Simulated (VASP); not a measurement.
## Ca2CuO3: accuracy against cost in the speed settings and smearing

Aim: find what the speed settings and smearing change for Ca2CuO3, and what they cost. The series runs use LDA. The speed settings tried: KPAR = 1, NCORE = 1; KPAR = 1, NCORE = 2; KPAR = 1, NCORE = 8; KPAR = 2, NCORE = 1; KPAR = 2, NCORE = 4; KPAR = 8, NCORE = 1; LREAL = Auto; NSIM = 1; NSIM = 8; ALGO = Fast; ISYM = 0; PREC = Normal; LPLANE = .FALSE.. The smearing tried: ISMEAR = -1, SIGMA = 0.01; ISMEAR = -1, SIGMA = 0.05; ISMEAR = -1, SIGMA = 0.1; ISMEAR = -1, SIGMA = 0.2; ISMEAR = -1, SIGMA = 0.5; ISMEAR = 1, SIGMA = 0.01; ISMEAR = 1, SIGMA = 0.05; ISMEAR = 1, SIGMA = 0.1; ISMEAR = 1, SIGMA = 0.2; ISMEAR = 1, SIGMA = 0.5; ISMEAR = -5. The start is a cell from a database of measured crystal structures.

Method: LDA, no spin polarisation; plane waves and PAW (Ca_sv, Cu, O), in VASP 6.6.1.

Report form: the programs' logs are mostly left out.

### Step 1. The starting structure

It takes space group Immm (No. 71, orthorhombic). Conventional cell: a = 3.259 Å, b = 3.779 Å, c = 12.239 Å, α = 90.00°, β = 90.00°, γ = 90.00°. Nearest to Ca lie 7 O at 2.33 to 2.50 Å. Nearest to Cu lie 4 O at 1.89 to 1.96 Å. Nearest to O lie 1 Cu at 1.96 Å and 5 Ca at 2.33 to 2.50 Å. Nearest to O lie 2 Cu at 1.89 Å and 4 Ca at 2.45 Å. Farther neighbours and most contacts between anions are not listed.

Coordinates:

```cif
data_structure
_symmetry_space_group_name_H-M 'Immm'
_symmetry_Int_Tables_number 71
_cell_length_a 3.2590
_cell_length_b 3.7790
_cell_length_c 12.2390
_cell_angle_alpha 90.000
_cell_angle_beta 90.000
_cell_angle_gamma 90.000
_cell_volume 150.73
loop_
_atom_site_label
_atom_site_type_symbol
_atom_site_symmetry_multiplicity
_atom_site_Wyckoff_symbol
_atom_site_fract_x
_atom_site_fract_y
_atom_site_fract_z
_atom_site_occupancy
Ca1 Ca 4 j 0.50000 0.00000 0.85000 1
Cu1 Cu 2 d 0.00000 0.50000 0.00000 1
O1 O 4 j 0.50000 0.00000 0.66000 1
O2 O 2 a 0.00000 0.00000 0.00000 1
```

### Step 2. Speed settings: KPAR = 1, NCORE = 1

KPAR splits the ranks over k-points and NCORE shares a band among ranks; these and NSIM or LPLANE change the time, not the physics, while LREAL, PREC, ALGO and ISYM can move both. LDA, the lowest rung, knows the local density alone.

File INCAR:

```
SYSTEM = Ca2CuO3
PREC = Accurate
ENCUT = 520
EDIFF = 1E-06
NELM = 100
ISMEAR = -1
SIGMA = 0.05
LREAL = .FALSE.
ALGO = Normal
GGA = CA
NBANDS = 30
LASPH = .TRUE.
LORBIT = 11
LWAVE = .FALSE.
LCHARG = .FALSE.
KPAR = 1
NCORE = 1
ISIF = 2
```

File POSCAR:

```
Ca2CuO3
1.0
   -3.2590000000      0.0000000000      0.0000000000
    0.0000000000      3.7790000000      0.0000000000
    1.6295000000     -1.8895000000     -6.1195000000
Ca Cu O
2 1 3
Direct
    0.6500000000      0.1500000000      0.3000000000
    0.3500000000      0.8500000000      0.7000000000
    0.0000000000      0.5000000000      0.0000000000
    0.8400000000      0.3400000000      0.6800000000
    0.1600000000      0.6600000000      0.3200000000
    0.0000000000      0.0000000000      0.0000000000
```

File KPOINTS:

```
Automatic mesh
0
Gamma
7 7 7
0 0 0
```

Potentials, in the order of the species: Ca_sv, Cu and O (PBE family, release 64).

On the command line:

```
$ mpirun -np 8 vasp_std
```

Elapsed: 41 s, on 8 MPI ranks of AMD EPYC 7R43, shared host; peak memory 1 GiB.

This run has no spin polarisation, although Cu can carry a moment. Its electron count is odd, so without a moment it is a metal by construction. The PAW data sets were made with PBE, though LDA sets exist; this is a small mismatch. Oxides and halides of Cu are often magnetic insulators, and a metal at this level, without U or exact exchange, may be an artefact.

This step gave:

```
SCF cycles              : 16
electrons               : 49
bands                   : 32
irreducible k-points    : 64
symmetry operations     : 8
free energy (TOTEN)     : -40.38 eV
energy at zero smearing : -40.37 eV
Fermi energy            : 4.327 eV
pressure                : -7.810 GPa
metallic                : yes
```

The series starts at -6.7290 eV an atom and -7.81 GPa, after 16 cycles in 41 s.

### Step 3. Speed settings: KPAR = 1, NCORE = 2

INCAR, as its differences from that of step 2:

```diff
@@ -16,3 +16,3 @@
 KPAR = 1
-NCORE = 1
+NCORE = 2
 ISIF = 2
```

POSCAR is that of step 2.

KPOINTS is that of step 2.

On the command line:

```
$ mpirun -np 8 vasp_std
```

Elapsed: 35 s, on 8 MPI ranks; peak memory 0.83 GiB.

Against the first of the series the energy stays within 0.01 meV an atom and the pressure within 0.01 GPa, after 16 cycles in 35 s.

### Step 4. Speed settings: KPAR = 1, NCORE = 8

INCAR, as its differences from that of step 3:

```diff
@@ -16,3 +16,3 @@
 KPAR = 1
-NCORE = 2
+NCORE = 8
 ISIF = 2
```

POSCAR is that of step 3.

KPOINTS is that of step 3.

On the command line:

```
$ mpirun -np 8 vasp_std
```

It took 37 s on 8 MPI ranks; peak memory 0.71 GiB.

Against the first of the series the energy stays within 0.01 meV an atom and the pressure within 0.01 GPa, after 17 cycles in 37 s.

### Step 5. Speed settings: KPAR = 2, NCORE = 1

INCAR, as its differences from that of step 4:

```diff
@@ -15,4 +15,4 @@
 LCHARG = .FALSE.
-KPAR = 1
-NCORE = 8
+KPAR = 2
+NCORE = 1
 ISIF = 2
```

POSCAR is that of step 4.

KPOINTS is that of step 4.

On the command line:

```
$ mpirun -np 8 vasp_std
```

It took 38 s on 8 MPI ranks; peak memory 1.2 GiB.

Against the first of the series the energy stays within 0.01 meV an atom and the pressure within 0.01 GPa, after 16 cycles in 38 s.

### Step 6. Speed settings: KPAR = 2, NCORE = 4

INCAR, as its differences from that of step 5:

```diff
@@ -16,3 +16,3 @@
 KPAR = 2
-NCORE = 1
+NCORE = 4
 ISIF = 2
```

POSCAR is that of step 5.

KPOINTS is that of step 5.

On the command line:

```
$ mpirun -np 8 vasp_std
```

It took 30 s on 8 MPI ranks; peak memory 0.91 GiB.

Against the first of the series the energy stays within 0.01 meV an atom and the pressure within 0.01 GPa, after 17 cycles in 30 s.

### Step 7. Speed settings: KPAR = 8, NCORE = 1

INCAR, as its differences from that of step 6:

```diff
@@ -15,4 +15,4 @@
 LCHARG = .FALSE.
-KPAR = 2
-NCORE = 4
+KPAR = 8
+NCORE = 1
 ISIF = 2
```

POSCAR is that of step 6.

KPOINTS is that of step 6.

On the command line:

```
$ mpirun -np 8 vasp_std
```

It took 32 s on 8 MPI ranks; peak memory 1.9 GiB.

Against the first of the series the energy stays within 0.01 meV an atom and the pressure within 0.01 GPa, after 17 cycles in 32 s.

### Step 8. Speed settings: LREAL = Auto

INCAR, as its differences from that of step 7:

```diff
@@ -7,3 +7,3 @@
 SIGMA = 0.05
-LREAL = .FALSE.
+LREAL = Auto
 ALGO = Normal
@@ -16,3 +16,2 @@
 KPAR = 8
-NCORE = 1
 ISIF = 2
```

POSCAR is that of step 7.

KPOINTS is that of step 7.

On the command line:

```
$ mpirun -np 8 vasp_std
```

The job ended after 55 s (8 MPI ranks; peak memory 1.6 GiB).

Against the first of the series the energy moves by -0.29 meV an atom while the pressure stays within 0.01 GPa, after 17 cycles in 55 s.

### Step 9. Speed settings: NSIM = 1

INCAR, as its differences from that of step 8:

```diff
@@ -7,3 +7,3 @@
 SIGMA = 0.05
-LREAL = Auto
+LREAL = .FALSE.
 ALGO = Normal
@@ -17 +17,2 @@
 ISIF = 2
+NSIM = 1
```

POSCAR is that of step 8.

KPOINTS is that of step 8.

On the command line:

```
$ mpirun -np 8 vasp_std
```

Elapsed: 42 s, on 8 MPI ranks; peak memory 1.8 GiB.

Against the first of the series the energy stays within 0.01 meV an atom; the pressure moves by -0.01 GPa, after 17 cycles in 42 s.

### Step 10. Speed settings: NSIM = 8

INCAR, as its differences from that of step 9:

```diff
@@ -17,2 +17,2 @@
 ISIF = 2
-NSIM = 1
+NSIM = 8
```

POSCAR is that of step 9.

KPOINTS is that of step 9.

On the command line:

```
$ mpirun -np 8 vasp_std
```

Wall time 53 s (8 MPI ranks); peak memory 2 GiB; 6.9 min of CPU time.

Against the first of the series the energy stays within 0.01 meV an atom and the pressure within 0.01 GPa, after 17 cycles in 53 s.

### Step 11. Speed settings: ALGO = Fast

INCAR, as its differences from that of step 10:

```diff
@@ -8,3 +8,3 @@
 LREAL = .FALSE.
-ALGO = Normal
+ALGO = Fast
 GGA = CA
@@ -17,2 +17 @@
 ISIF = 2
-NSIM = 8
```

POSCAR is that of step 10.

KPOINTS is that of step 10.

On the command line:

```
$ mpirun -np 8 vasp_std
```

Elapsed: 2.1 min, on 8 MPI ranks; peak memory 1.9 GiB.

Against the first of the series the energy stays within 0.01 meV an atom and the pressure within 0.01 GPa, after 41 cycles in 2.1 min.

### Step 12. Speed settings: ISYM = 0

INCAR, as its differences from that of step 11:

```diff
@@ -8,3 +8,3 @@
 LREAL = .FALSE.
-ALGO = Fast
+ALGO = Normal
 GGA = CA
@@ -17 +17,2 @@
 ISIF = 2
+ISYM = 0
```

POSCAR is that of step 11.

KPOINTS is that of step 11.

On the command line:

```
$ mpirun -np 8 vasp_std
```

The job ended after 2 min (8 MPI ranks; peak memory 3.3 GiB; 16 min of CPU time).

Against the first of the series the energy stays within 0.01 meV an atom and the pressure within 0.01 GPa, after 17 cycles in 2 min.

### Step 13. Speed settings: PREC = Normal

INCAR, as its differences from that of step 12:

```diff
@@ -1,3 +1,3 @@
 SYSTEM = Ca2CuO3
-PREC = Accurate
+PREC = Normal
 ENCUT = 520
@@ -17,2 +17 @@
 ISIF = 2
-ISYM = 0
```

POSCAR is that of step 12.

KPOINTS is that of step 12.

On the command line:

```
$ mpirun -np 8 vasp_std
```

It took 27 s on 8 MPI ranks; peak memory 1.7 GiB.

Against the first of the series the energy moves by -0.04 meV an atom and the pressure by +0.01 GPa, after 17 cycles in 27 s.

### Step 14. Speed settings: LPLANE off

INCAR, as its differences from that of step 13:

```diff
@@ -1,3 +1,3 @@
 SYSTEM = Ca2CuO3
-PREC = Normal
+PREC = Accurate
 ENCUT = 520
@@ -17 +17,2 @@
 ISIF = 2
+LPLANE = .FALSE.
```

POSCAR is that of step 13.

KPOINTS is that of step 13.

On the command line:

```
$ mpirun -np 8 vasp_std
```

Elapsed: 46 s, on 8 MPI ranks; peak memory 1.9 GiB; 6 min of CPU time.

Against the first of the series the energy stays within 0.01 meV an atom and the pressure within 0.01 GPa, after 17 cycles in 46 s.

### Step 15. The speed settings series as a table

This step: convergence of LDA results with the speed; plane waves and PAW (VASP 6.6.1).

This step runs nothing: it gathers the runs above.

Differences are taken from the run with PREC = Normal. Results of the series, by row:

```csv
setting,status,energy less the reference (meV/atom),pressure (GPa),largest force difference (meV/Å),SCF cycles,wall time (s)
"KPAR = 1, NCORE = 1",converged,0.03569,-7.81,0.194,16,41
"KPAR = 1, NCORE = 2",converged,0.03569,-7.81,0.194,16,35
"KPAR = 1, NCORE = 8",converged,0.03589,-7.806,0.19,17,37
"KPAR = 2, NCORE = 1",converged,0.03569,-7.81,0.194,16,38
"KPAR = 2, NCORE = 4",converged,0.03589,-7.806,0.19,17,30
"KPAR = 8, NCORE = 1",converged,0.03589,-7.806,0.19,17,32
LREAL = Auto,converged,-0.2525,-7.806,3.48,17,55
NSIM = 1,converged,0.03579,-7.82,0.146,17,42
NSIM = 8,converged,0.03588,-7.814,0.093,17,53
ALGO = Fast,converged,0.03632,-7.805,0.945,41,127
ISYM = 0,converged,0.03589,-7.809,0.191,17,119
PREC = Normal,converged,0,-7.8,0,17,27
LPLANE = .FALSE.,converged,0.03589,-7.806,0.19,17,46
```

### Step 16. Smearing: ISMEAR = -1, SIGMA = 0.01

This step: LDA, no spin polarisation; plane waves and PAW (Ca_sv, Cu, O) (VASP 6.6.1).

Smearing steadies the sum over the Fermi surface at the price of an entropy term.

INCAR, as its differences from that of step 14:

```diff
@@ -6,3 +6,3 @@
 ISMEAR = -1
-SIGMA = 0.05
+SIGMA = 0.01
 LREAL = .FALSE.
@@ -17,2 +17 @@
 ISIF = 2
-LPLANE = .FALSE.
```

POSCAR is that of step 14.

KPOINTS is that of step 14.

On the command line:

```
$ mpirun -np 8 vasp_std
```

The job ended after 46 s (8 MPI ranks; peak memory 1.9 GiB; 5.9 min of CPU time).

This step gave:

| Item | Value |
| --- | --- |
| free energy (TOTEN) | -40.37 eV |
| Fermi energy | 4.354 eV |
| pressure | -7.810 GPa |

The series starts at -6.7289 eV an atom and -7.81 GPa, after 17 cycles in 46 s. The entropy term T·S comes to 0.11 meV an atom in size.

### Step 17. Smearing: ISMEAR = -1, SIGMA = 0.05

INCAR, as its differences from that of step 16:

```diff
@@ -6,3 +6,3 @@
 ISMEAR = -1
-SIGMA = 0.01
+SIGMA = 0.05
 LREAL = .FALSE.
```

POSCAR is that of step 16.

KPOINTS is that of step 16.

On the command line:

```
$ mpirun -np 8 vasp_std
```

Wall time 47 s (8 MPI ranks); peak memory 1.9 GiB; 6.1 min of CPU time.

Against the run before the energy at zero width moves by -0.11 meV an atom while the pressure stays within 0.01 GPa, after 17 cycles in 47 s. The entropy term T·S comes to 1.73 meV an atom in size.

### Step 18. Smearing: ISMEAR = -1, SIGMA = 0.1

INCAR, as its differences from that of step 17:

```diff
@@ -6,3 +6,3 @@
 ISMEAR = -1
-SIGMA = 0.05
+SIGMA = 0.1
 LREAL = .FALSE.
```

POSCAR is that of step 17.

KPOINTS is that of step 17.

On the command line:

```
$ mpirun -np 8 vasp_std
```

Elapsed: 43 s, on 8 MPI ranks; peak memory 1.9 GiB.

Against the run before the energy at zero width moves by -0.53 meV an atom while the pressure stays within 0.01 GPa, after 17 cycles in 43 s. The entropy term T·S comes to 4.97 meV an atom in size.

### Step 19. Smearing: ISMEAR = -1, SIGMA = 0.2

INCAR, as its differences from that of step 18:

```diff
@@ -6,3 +6,3 @@
 ISMEAR = -1
-SIGMA = 0.1
+SIGMA = 0.2
 LREAL = .FALSE.
```

POSCAR is that of step 18.

KPOINTS is that of step 18.

On the command line:

```
$ mpirun -np 8 vasp_std
```

Wall time 37 s (8 MPI ranks); peak memory 1.9 GiB.

Against the run before the energy at zero width moves by -0.33 meV an atom and the pressure by +0.10 GPa, after 16 cycles in 37 s. The entropy term T·S comes to 17.50 meV an atom in size.

### Step 20. Smearing: ISMEAR = -1, SIGMA = 0.5

INCAR, as its differences from that of step 19:

```diff
@@ -6,3 +6,3 @@
 ISMEAR = -1
-SIGMA = 0.2
+SIGMA = 0.5
 LREAL = .FALSE.
```

POSCAR is that of step 19.

KPOINTS is that of step 19.

On the command line:

```
$ mpirun -np 8 vasp_std
```

Elapsed: 49 s, on 8 MPI ranks; peak memory 1.9 GiB; 6.3 min of CPU time.

Against the run before the energy at zero width moves by +13.73 meV an atom and the pressure by +1.35 GPa, after 18 cycles in 49 s. The entropy term T·S comes to 164.93 meV an atom in size.

### Step 21. Smearing: ISMEAR = 1, SIGMA = 0.01

INCAR, as its differences from that of step 20:

```diff
@@ -5,4 +5,4 @@
 NELM = 100
-ISMEAR = -1
-SIGMA = 0.5
+ISMEAR = 1
+SIGMA = 0.01
 LREAL = .FALSE.
```

POSCAR is that of step 20.

KPOINTS is that of step 20.

On the command line:

```
$ mpirun -np 8 vasp_std
```

The job ended after 46 s (8 MPI ranks; peak memory 1.9 GiB; 5.9 min of CPU time).

Against the first of the series the energy at zero width moves by +0.02 meV an atom while the pressure stays within 0.01 GPa, after 17 cycles in 46 s. The entropy term T·S comes to 0.01 meV an atom in size.

### Step 22. Smearing: ISMEAR = 1, SIGMA = 0.05

INCAR, as its differences from that of step 21:

```diff
@@ -6,3 +6,3 @@
 ISMEAR = 1
-SIGMA = 0.01
+SIGMA = 0.05
 LREAL = .FALSE.
```

POSCAR is that of step 21.

KPOINTS is that of step 21.

On the command line:

```
$ mpirun -np 8 vasp_std
```

Elapsed: 50 s, on 8 MPI ranks; peak memory 1.9 GiB; 6.5 min of CPU time.

Against the run before the energy at zero width moves by -0.04 meV an atom while the pressure stays within 0.01 GPa, after 17 cycles in 50 s. The entropy term T·S comes to 0.04 meV an atom in size.

### Step 23. Smearing: ISMEAR = 1, SIGMA = 0.1

INCAR, as its differences from that of step 22:

```diff
@@ -6,3 +6,3 @@
 ISMEAR = 1
-SIGMA = 0.05
+SIGMA = 0.1
 LREAL = .FALSE.
```

POSCAR is that of step 22.

KPOINTS is that of step 22.

On the command line:

```
$ mpirun -np 8 vasp_std
```

The job ended after 49 s (8 MPI ranks; peak memory 1.9 GiB).

Against the run before the energy at zero width moves by -0.01 meV an atom while the pressure stays within 0.01 GPa, after 17 cycles in 49 s. The entropy term T·S comes to 0.03 meV an atom in size.

### Step 24. Smearing: ISMEAR = 1, SIGMA = 0.2

INCAR, as its differences from that of step 23:

```diff
@@ -6,3 +6,3 @@
 ISMEAR = 1
-SIGMA = 0.1
+SIGMA = 0.2
 LREAL = .FALSE.
```

POSCAR is that of step 23.

KPOINTS is that of step 23.

On the command line:

```
$ mpirun -np 8 vasp_std
```

The job ended after 53 s (8 MPI ranks; peak memory 1.9 GiB; 6.9 min of CPU time).

Against the run before the energy at zero width moves by +0.08 meV an atom while the pressure stays within 0.01 GPa, after 17 cycles in 53 s. The entropy term T·S comes to 0.83 meV an atom in size.

### Step 25. Smearing: ISMEAR = 1, SIGMA = 0.5

INCAR, as its differences from that of step 24:

```diff
@@ -6,3 +6,3 @@
 ISMEAR = 1
-SIGMA = 0.2
+SIGMA = 0.5
 LREAL = .FALSE.
```

POSCAR is that of step 24.

KPOINTS is that of step 24.

On the command line:

```
$ mpirun -np 8 vasp_std
```

The job ended after 50 s (8 MPI ranks; peak memory 1.9 GiB; 6.5 min of CPU time).

Against the run before the energy at zero width moves by -1.29 meV an atom and the pressure by -0.02 GPa, after 17 cycles in 50 s. The entropy term T·S comes to 1.22 meV an atom in size.

### Step 26. Smearing: ISMEAR = -5

INCAR, as its differences from that of step 25:

```diff
@@ -5,4 +5,4 @@
 NELM = 100
-ISMEAR = 1
-SIGMA = 0.5
+ISMEAR = -5
+SIGMA = 0.05
 LREAL = .FALSE.
```

POSCAR is that of step 25.

KPOINTS is that of step 25.

On the command line:

```
$ mpirun -np 8 vasp_std
```

Wall time 51 s (8 MPI ranks); peak memory 1.9 GiB; 6.6 min of CPU time.

With tetrahedra the forces and stress of a metal are not exact derivatives of the energy.

Against the first of the series the energy at zero width moves by -1.74 meV an atom and the pressure by -0.03 GPa, after 16 cycles in 51 s.

### Step 27. The smearing series as a table

This step: convergence of LDA results with the smearing; plane waves and PAW (VASP 6.6.1).

No new run; the numbers come from the runs before.

One cell and one 7×7×7 mesh. Free energy against width, by row:

```csv
Fermi-Dirac width σ (eV),free energy less that at the narrowest width (meV/atom)
0.01,0
0.05,-0.92
0.1,-3.07
0.2,-9.67
0.5,-69.65
```

Differences are taken from the run with ISMEAR = -1, SIGMA = 0.01. Results of the series, by row:

```csv
setting,status,energy less the reference (meV/atom),pressure (GPa),largest force difference (meV/Å),SCF cycles,wall time (s)
"ISMEAR = -1, SIGMA = 0.01",converged,0,-7.81,0,17,46
"ISMEAR = -1, SIGMA = 0.05",converged,-0.1136,-7.806,3.158,17,47
"ISMEAR = -1, SIGMA = 0.1",converged,-0.6419,-7.806,7.189,17,43
"ISMEAR = -1, SIGMA = 0.2",converged,-0.9752,-7.711,24.35,16,37
"ISMEAR = -1, SIGMA = 0.5",converged,12.76,-6.36,334.9,18,49
"ISMEAR = 1, SIGMA = 0.01",converged,0.02206,-7.811,0.272,17,46
"ISMEAR = 1, SIGMA = 0.05",converged,-0.02113,-7.81,0.2,17,50
"ISMEAR = 1, SIGMA = 0.1",converged,-0.02975,-7.809,0.499,17,49
"ISMEAR = 1, SIGMA = 0.2",converged,0.04995,-7.807,2.588,17,53
"ISMEAR = 1, SIGMA = 0.5",converged,-1.236,-7.83,16.68,17,50
ISMEAR = -5,converged,-1.737,-7.84,13.4,16,51
```

### Step 28. Outcome

```yaml
fastest_of_the_speed_settings: PREC = Normal (27 s)
slowest_of_the_speed_settings: ALGO = Fast (2.1 min)
spread_of_the_pressure_over_the_speed_settings: 0.0197 GPa
spread_of_the_energy_over_the_speed_settings: 0.289 meV/atom
spread_of_the_pressure_over_the_smearing: 1.48 GPa
spread_of_the_energy_over_the_smearing: 14.5 meV/atom
```

In words: Among the speed settings, LREAL = Auto moves the energy most against PREC = Normal (-0.3 meV an atom, 3.5 meV/Å in forces), and NSIM = 1 the pressure (-0.02 GPa). No setting beats the 27 s of PREC = Normal by a fifth or more; the slowest converged run is ALGO = Fast, at 2.1 min. On a shared host such times are rough. The usual rule keeps the entropy term T·S under 1 meV an atom, which holds up to a width of 0.01 eV for Fermi-Dirac and 0.2 eV for first-order Methfessel-Paxton. That rule is made for Methfessel-Paxton; with the other schemes the zero-width estimate is the energy to use. Farthest in energy from the narrowest smearing lies ISMEAR = -1, SIGMA = 0.5 (+12.8 meV an atom, +1.45 GPa, 334.9 meV/Å in forces). On a fixed mesh a narrow width is not the exact answer for a metal: it samples the Fermi surface more noisily.

[Lines on the potential files, build, host, timing and source positions are cut from VASP's logs without a mark.]

[Logs are printed without paths, hosts, clocks, repeated set-up lines and the standing remarks that a program may print on its own settings, such as how far it seeks lower states.]

[Hosts, paths, dates, database ids (printed as entryN), source tags and the programs' standing remarks are cut or masked in the printed files.]

[A measured line is paired with the nearest computed mode of its activity, which favours agreement.]

[In band tables of VASP the shares of atoms and orbitals are scaled to a sum of 1 inside the atoms' spheres.]
